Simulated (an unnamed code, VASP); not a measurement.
## Cross-check of CePd3 between VASP and the unnamed code

One calculation is typed for both programs; each brings its own data sets and cutoff. How far apart do they land? The cell is taken from a series of VASP runs on this material, whose earlier steps may have relaxed, scaled or displaced it; both programs get it as it stands.

Program: the unnamed code. Level of theory: plane waves, with VASP 6.6.1 beside it; relaxation of cell and atoms at PBEsol. Results are calculated unless marked as measured.

In doubt: a part-filled 4f shell, where there is one, can sit in one of many states, so energies may not be the lowest and differences between runs may mislead; derivatives with an open 4f shell can jump between states, which bears on forces and vibrations.

## (1) The structure

Symmetry: Pm-3m, No. 221, cubic system. The conventional cell has a = 4.087 Å, b = 4.087 Å, c = 4.087 Å, α = 90.00°, β = 90.00°, γ = 90.00°. Ce has 12 Pd at 2.89 Å nearest. Nearest to Pd lie 4 Ce at 2.89 Å and 8 Pd at 2.89 Å. Farther neighbours are not listed.

As a file:

```xyz
4
Lattice="4.0871 0.0000 0.0000 0.0000 4.0871 0.0000 0.0000 0.0000 4.0871" Properties=species:S:1:pos:R:3 pbc="T T T"
Ce    0.0000    0.0000    0.0000
Pd    2.0436    2.0436    0.0000
Pd    0.0000    2.0436    2.0436
Pd    2.0436    0.0000    2.0436
```

## (2) VASP: relaxation of cell and atoms, PBEsol

The relaxed volume is the usual yardstick between codes: its relative difference is about their pressure difference at one cell divided by the bulk modulus.

Lines of VASP's logs that name or quote its potential files are left out.

Contents of INCAR:

```
SYSTEM = CePd3
PREC = Accurate
ENCUT = 450
EDIFF = 1E-06
NELM = 150
ISMEAR = 1
SIGMA = 0.15
LREAL = .FALSE.
ALGO = Normal
GGA = PS
NBANDS = 29
ISPIN = 2
MAGMOM = 1 0 0 0
LMAXMIX = 6
AMIX = 0.2
BMIX = 1E-04
AMIX_MAG = 0.8
BMIX_MAG = 1E-04
LORBIT = 11
LWAVE = .FALSE.
LCHARG = .FALSE.
KPAR = 4
IBRION = 2
NSW = 50
ISIF = 3
EDIFFG = -0.004
```

Contents of POSCAR:

```
CePd3
1.0
    4.0871255735      0.0000000000      0.0000000000
    0.0000000000      4.0871255735      0.0000000000
    0.0000000000      0.0000000000      4.0871255735
Ce Pd
1 3
Direct
    0.0000000000      0.0000000000      0.0000000000
    0.5000000000      0.5000000000      0.0000000000
    0.0000000000      0.5000000000      0.5000000000
    0.5000000000      0.0000000000      0.5000000000
```

Contents of KPOINTS:

```
Automatic mesh
0
Gamma
8 8 8
0 0 0
```

The projector-augmented-wave data sets are Ce and Pd (PBE family, release 64).

On the command line:

```
$ mpirun -np 4 vasp_std
```

Numbers of over 12 decimals in the logs are rounded to 6 here.

The program printed:

```text
[banner, memory and clock lines left out]
running    4 mpi-ranks, on    1 nodes
 distrk:  each k-point on    1 cores,    4 groups
 distr:  one band on    1 cores,    1 groups

 POSCAR found type information on POSCAR CePd
 POSCAR found :  2 types and       4 ions
|                                                                             |
|               ----> ADVICE to this user running VASP <----                  |
|                                                                             |
|     You enforced a specific xc type in the INCAR file but a different       |
|     [... a line on the potential file left out ...]
|     I HOPE YOU KNOW WHAT YOU ARE DOING!                                     |
|                                                                             |

 LDA part: xc-table for (Slater+PW92), standard interpolation
 POSCAR, INCAR and KPOINTS ok, starting setup
 FFT: planning ... GRIDC
 FFT: planning ... GRID_SOFT
 FFT: planning ... GRID
 WAVECAR not read
 entering main loop
       N       E                     dE             d eps       ncg     rms          rms(c)
DAV:   1     0.307552072476E+03    0.30755E+03   -0.17297E+04  4068   0.159E+03
DAV:   2     0.111354894288E+02   -0.29642E+03   -0.27306E+03  4670   0.323E+02
DAV:   3    -0.277393279896E+02   -0.38875E+02   -0.35012E+02  5101   0.107E+02
DAV:   4    -0.296838105914E+02   -0.19445E+01   -0.18600E+01  6088   0.240E+01
DAV:   5    -0.297900236193E+02   -0.10621E+00   -0.10611E+00  6391   0.487E+00    0.232E+01
DAV:   6    -0.281663357938E+02    0.16237E+01   -0.79771E+00  6480   0.161E+01    0.144E+01
DAV:   7    -0.278987426746E+02    0.26759E+00   -0.27120E+00  5762   0.138E+01    0.780E+00
DAV:   8    -0.277101504220E+02    0.18859E+00   -0.11977E+00  6489   0.108E+01    0.552E+00
DAV:   9    -0.277752764111E+02   -0.65126E-01   -0.56165E-01  5660   0.698E+00    0.331E+00
DAV:  10    -0.276565120591E+02    0.11876E+00   -0.23759E-01  5273   0.680E+00    0.173E+00
DAV:  11    -0.276625481958E+02   -0.60361E-02   -0.14559E-02  6176   0.125E+00    0.882E-01
DAV:  12    -0.276659152752E+02   -0.33671E-02   -0.42914E-03  6503   0.539E-01    0.259E-01
DAV:  13    -0.276657378248E+02    0.17745E-03   -0.13579E-03  5991   0.403E-01    0.131E-01
DAV:  14    -0.276657542400E+02   -0.16415E-04   -0.92452E-05  6313   0.643E-02    0.743E-02
DAV:  15    -0.276657510557E+02    0.31843E-05   -0.20476E-05  6051   0.400E-02    0.209E-02
DAV:  16    -0.276657513379E+02   -0.28221E-06   -0.23732E-06  4539   0.143E-02
   1 F= -.27665751E+02 E0= -.27675824E+02  d E =-.276658E+02  mag=     0.2418
[...]
2 F= -.27665622E+02 E0= -.27675735E+02  d E =0.129045E-03  mag=     0.2398
[...]
3 F= -.27665753E+02 E0= -.27675873E+02  d E =-.127559E-05  mag=     0.2405
 curvature:  -0.16 expect dE=-0.282E-05 dE for cont linesearch -0.282E-05
 ZBRENT: interpolating
 opt :   0.1500  next Energy=   -27.665754 (dE=-0.262E-05)
 bond charge predicted
       N       E                     dE             d eps       ncg     rms          rms(c)
DAV:   1    -0.276657620414E+02   -0.90171E-05   -0.15006E-04  4172   0.939E-02    0.269E-02
DAV:   2    -0.276657553547E+02    0.66867E-05   -0.14497E-05  4393   0.313E-02    0.131E-02
DAV:   3    -0.276657547539E+02    0.60080E-06   -0.12610E-05  6110   0.255E-02    0.116E-02
DAV:   4    -0.276657537746E+02    0.97936E-06   -0.19701E-06  3845   0.165E-02
   4 F= -.27665754E+02 E0= -.27675872E+02  d E =-.243670E-05  mag=     0.2406
 curvature:  -0.08 expect dE=-0.955E-07 dE for cont linesearch -0.955E-07
 trial: gam= 0.00000 g(F)=  0.109E-65 g(S)=  0.127E-05 ort =-0.133E-04 (trialstep = 0.830E+00)
 search vector abs. value=  0.127E-05
 reached required accuracy - stopping structural energy minimisation
```

From OUTCAR (step 2):

```text
ion  position               nearest neighbor table
   1  0.000  0.000  0.000-   2 2.89   3 2.89   4 2.89   3 2.89   4 2.89   2 2.89   3 2.89   3 2.89
                             2 2.89   4 2.89   4 2.89   2 2.89
   2  0.500  0.500  0.000-   1 2.89   3 2.89   4 2.89   3 2.89   4 2.89   1 2.89   4 2.89   4 2.89
                             1 2.89   3 2.89   3 2.89   1 2.89
   3  0.000  0.500  0.500-   1 2.89   2 2.89   4 2.89   1 2.89   2 2.89   1 2.89   4 2.89   1 2.89
                             2 2.89   4 2.89   2 2.89   4 2.89
   4  0.500  0.000  0.500-   1 2.89   2 2.89   3 2.89   1 2.89   2 2.89   2 2.89   3 2.89   2 2.89
                             1 2.89   3 2.89   1 2.89   3 2.89

  LATTYP: Found a simple cubic cell.
 ALAT       =     4.0871255735

 Subroutine GETGRP returns: Found 48 space group operations
 (whereof 48 operations were pure point group operations)

The static configuration has the point symmetry O_h .

 Found     35 irreducible k-points:

   k-points           NKPTS =     35   k-points in BZ     NKDIM =     35   number of bands    NBANDS=     29

   dimension x,y,z NGX =    28 NGY =   28 NGZ =   28
   dimension x,y,z NGXF=    56 NGYF=   56 NGZF=   56

   ENCUT  =  450.0 eV  33.07 Ry    5.75 a.u.   7.07  7.07  7.07*2*pi/ulx,y,z

   NELECT =      42.0000    total number of electrons

 k-points in reciprocal lattice and weights: Automatic mesh
   0.00000000  0.00000000  0.00000000       0.002
   0.12500000  0.00000000  0.00000000       0.012
   0.25000000  0.00000000  0.00000000       0.012
   0.37500000  0.00000000  0.00000000       0.012
   0.50000000  0.00000000  0.00000000       0.006
   0.12500000  0.12500000  0.00000000       0.023
   0.25000000  0.12500000  0.00000000       0.047
   0.37500000  0.12500000  0.00000000       0.047
   0.50000000  0.12500000  0.00000000       0.023
[...]
0.50000000  0.50000000  0.37500000       0.012
   0.50000000  0.50000000  0.50000000       0.002

 average (electrostatic) potential at core
       1 -73.6656       2 -70.4565       3 -70.4565       4 -70.4565

 E-fermi :  10.4868

 spin component 1
 k-point     1 :       0.0000    0.0000    0.0000
  band No.  band energies     occupation
    ...
     22      10.4093      0.87890
     23      10.4093      0.87890
     24      10.4582      0.65791
     25      10.4582      0.65791
     26      10.4582      0.65791
     27      10.5548      0.15631
     28      13.3114     -0.00000
     29      13.3114     -0.00000

 k-point     2 :       0.1250    0.0000    0.0000
  band No.  band energies     occupation
    ...
     20       9.4603      1.00000
     21      10.4106      0.87417
     22      10.4329      0.78325
     23      10.4329      0.78325
     24      10.4530      0.68524
     25      10.5343      0.24611
     26      10.5343      0.24611
     27      10.5807      0.06851
     28      12.4751     -0.00000
     29      13.1996     -0.00000

 k-point     3 :       0.2500    0.0000    0.0000
  band No.  band energies     occupation
    ...
     17       8.4696      1.00000
     18       8.4696      1.00000
     19       8.6376      1.00000
     20       9.4610      1.00000
     21      10.1014      1.00085
     22      10.5040      0.40350
     23      10.5040      0.40350
     24      10.5646      0.11968
     25      10.6329     -0.02228
     26      10.6329     -0.02228
    ...

 k-point     4 :       0.3750    0.0000    0.0000
  band No.  band energies     occupation
    ...
     17       7.9105      1.00000
     18       8.0125      1.00000
     19       8.5702      1.00000
     20       9.1794      1.00000
     21       9.4618      1.00000
     22      10.6264     -0.01639
     23      10.6264     -0.01639
     24      10.6938     -0.03247
     25      10.6971     -0.03168
     26      10.7107     -0.02796
    ...

 k-point     5 :       0.5000    0.0000    0.0000
  band No.  band energies     occupation
    ...
     17       7.7370      1.00000
     18       8.1917      1.00000
     19       8.4259      1.00000
     20       8.5598      1.00000
     21       9.4621      1.00000
     22      10.6720     -0.03544
     23      10.6720     -0.03544
     24      10.7197     -0.02523
     25      10.7565     -0.01449
     26      10.8192     -0.00374
    ...

 k-point     6 :       0.1250    0.1250    0.0000
  band No.  band energies     occupation
    ...
     20       9.3302      1.00000
     21      10.3825      0.95816
     22      10.4659      0.61671
     23      10.4740      0.57150
     24      10.4763      0.55891
     25      10.5782      0.07560
     26      10.5785      0.07476
     27      10.6079      0.00805
     28      12.4765     -0.00000
     29      12.4812     -0.00000

  Total        0.0059335      0.0059335      0.0059335      0.0000000     -0.0000000      0.0000000
  in kB        0.1392872      0.1392872      0.1392872      0.0000000     -0.0000000      0.0000000
  external PRESSURE =       0.1392872 kB  Pullay stress =       0.0000000 kB

  energy-cutoff  :      450.00
  volume of cell :       68.25
      direct lattice vectors                 reciprocal lattice vectors
     4.086666104  0.000000000 -0.000000000     0.244698239  0.000000000  0.000000000
    -0.000000000  4.086666104  0.000000000    -0.000000000  0.244698239  0.000000000
    -0.000000000 -0.000000000  4.086666104     0.000000000 -0.000000000  0.244698239

 POSITION                                       TOTAL-FORCE (eV/Angst)
 -----------------------------------------------------------------------------------
      0.00000      0.00000      0.00000         0.000000      0.000000      0.000000
      2.04333      2.04333      0.00000         0.000000      0.000000      0.000000
     -0.00000      2.04333      2.04333        -0.000000     -0.000000      0.000000
      2.04333      0.00000      2.04333         0.000000     -0.000000      0.000000
 -----------------------------------------------------------------------------------
    total drift:                                0.000000      0.000000      0.000000

  FREE ENERGIE OF THE ION-ELECTRON SYSTEM (eV)
  ---------------------------------------------------
  free  energy   TOTEN  =       -27.6657537746 eV

  energy  without entropy=      -27.6961079703  energy(sigma->0) =      -27.67587184

 reached required accuracy - stopping structural energy minimisation

 total charge
# of ion       s       p       d       f       tot
--------------------------------------------------
    1        2.082   5.657   1.061   1.013   9.814
    2        0.514   0.438   8.540   0.000   9.492
    3        0.514   0.438   8.540   0.000   9.492
    4        0.514   0.438   8.540   0.000   9.492
--------------------------------------------------
tot          3.625   6.973  26.681   1.013  38.291

 magnetization (x)
# of ion       s       p       d       f       tot
--------------------------------------------------
    1       -0.000  -0.000   0.004   0.268   0.271
    2       -0.001   0.000  -0.012   0.000  -0.013
    3       -0.001   0.000  -0.012   0.000  -0.013
    4       -0.001   0.000  -0.012   0.000  -0.013
--------------------------------------------------
tot         -0.003  -0.000  -0.033   0.268   0.232

[... 6 further parts left out ...]
```

The cell holds one magnetic atom, so no antiferromagnetic order fits into it. Without U or exact exchange, f electrons of an open shell come out too delocalised. LASPH is off, so gradient terms of the non-spherical density inside the spheres are left out; for open d or f shells this can shift gaps and moments. The run keeps the 48 symmetry operations of its start, so it cannot find a distortion of lower symmetry.

[end of part 1 of 2]

[Lines on the potential files, build, host, timing and source positions are cut from VASP's logs without a mark.]

[Logs are printed without paths, hosts, clocks, repeated set-up lines and the standing remarks that a program may print on its own settings, such as how far it seeks lower states.]

[Hosts, paths, dates, database ids (printed as entryN), source tags and the programs' standing remarks are cut or masked in the printed files.]
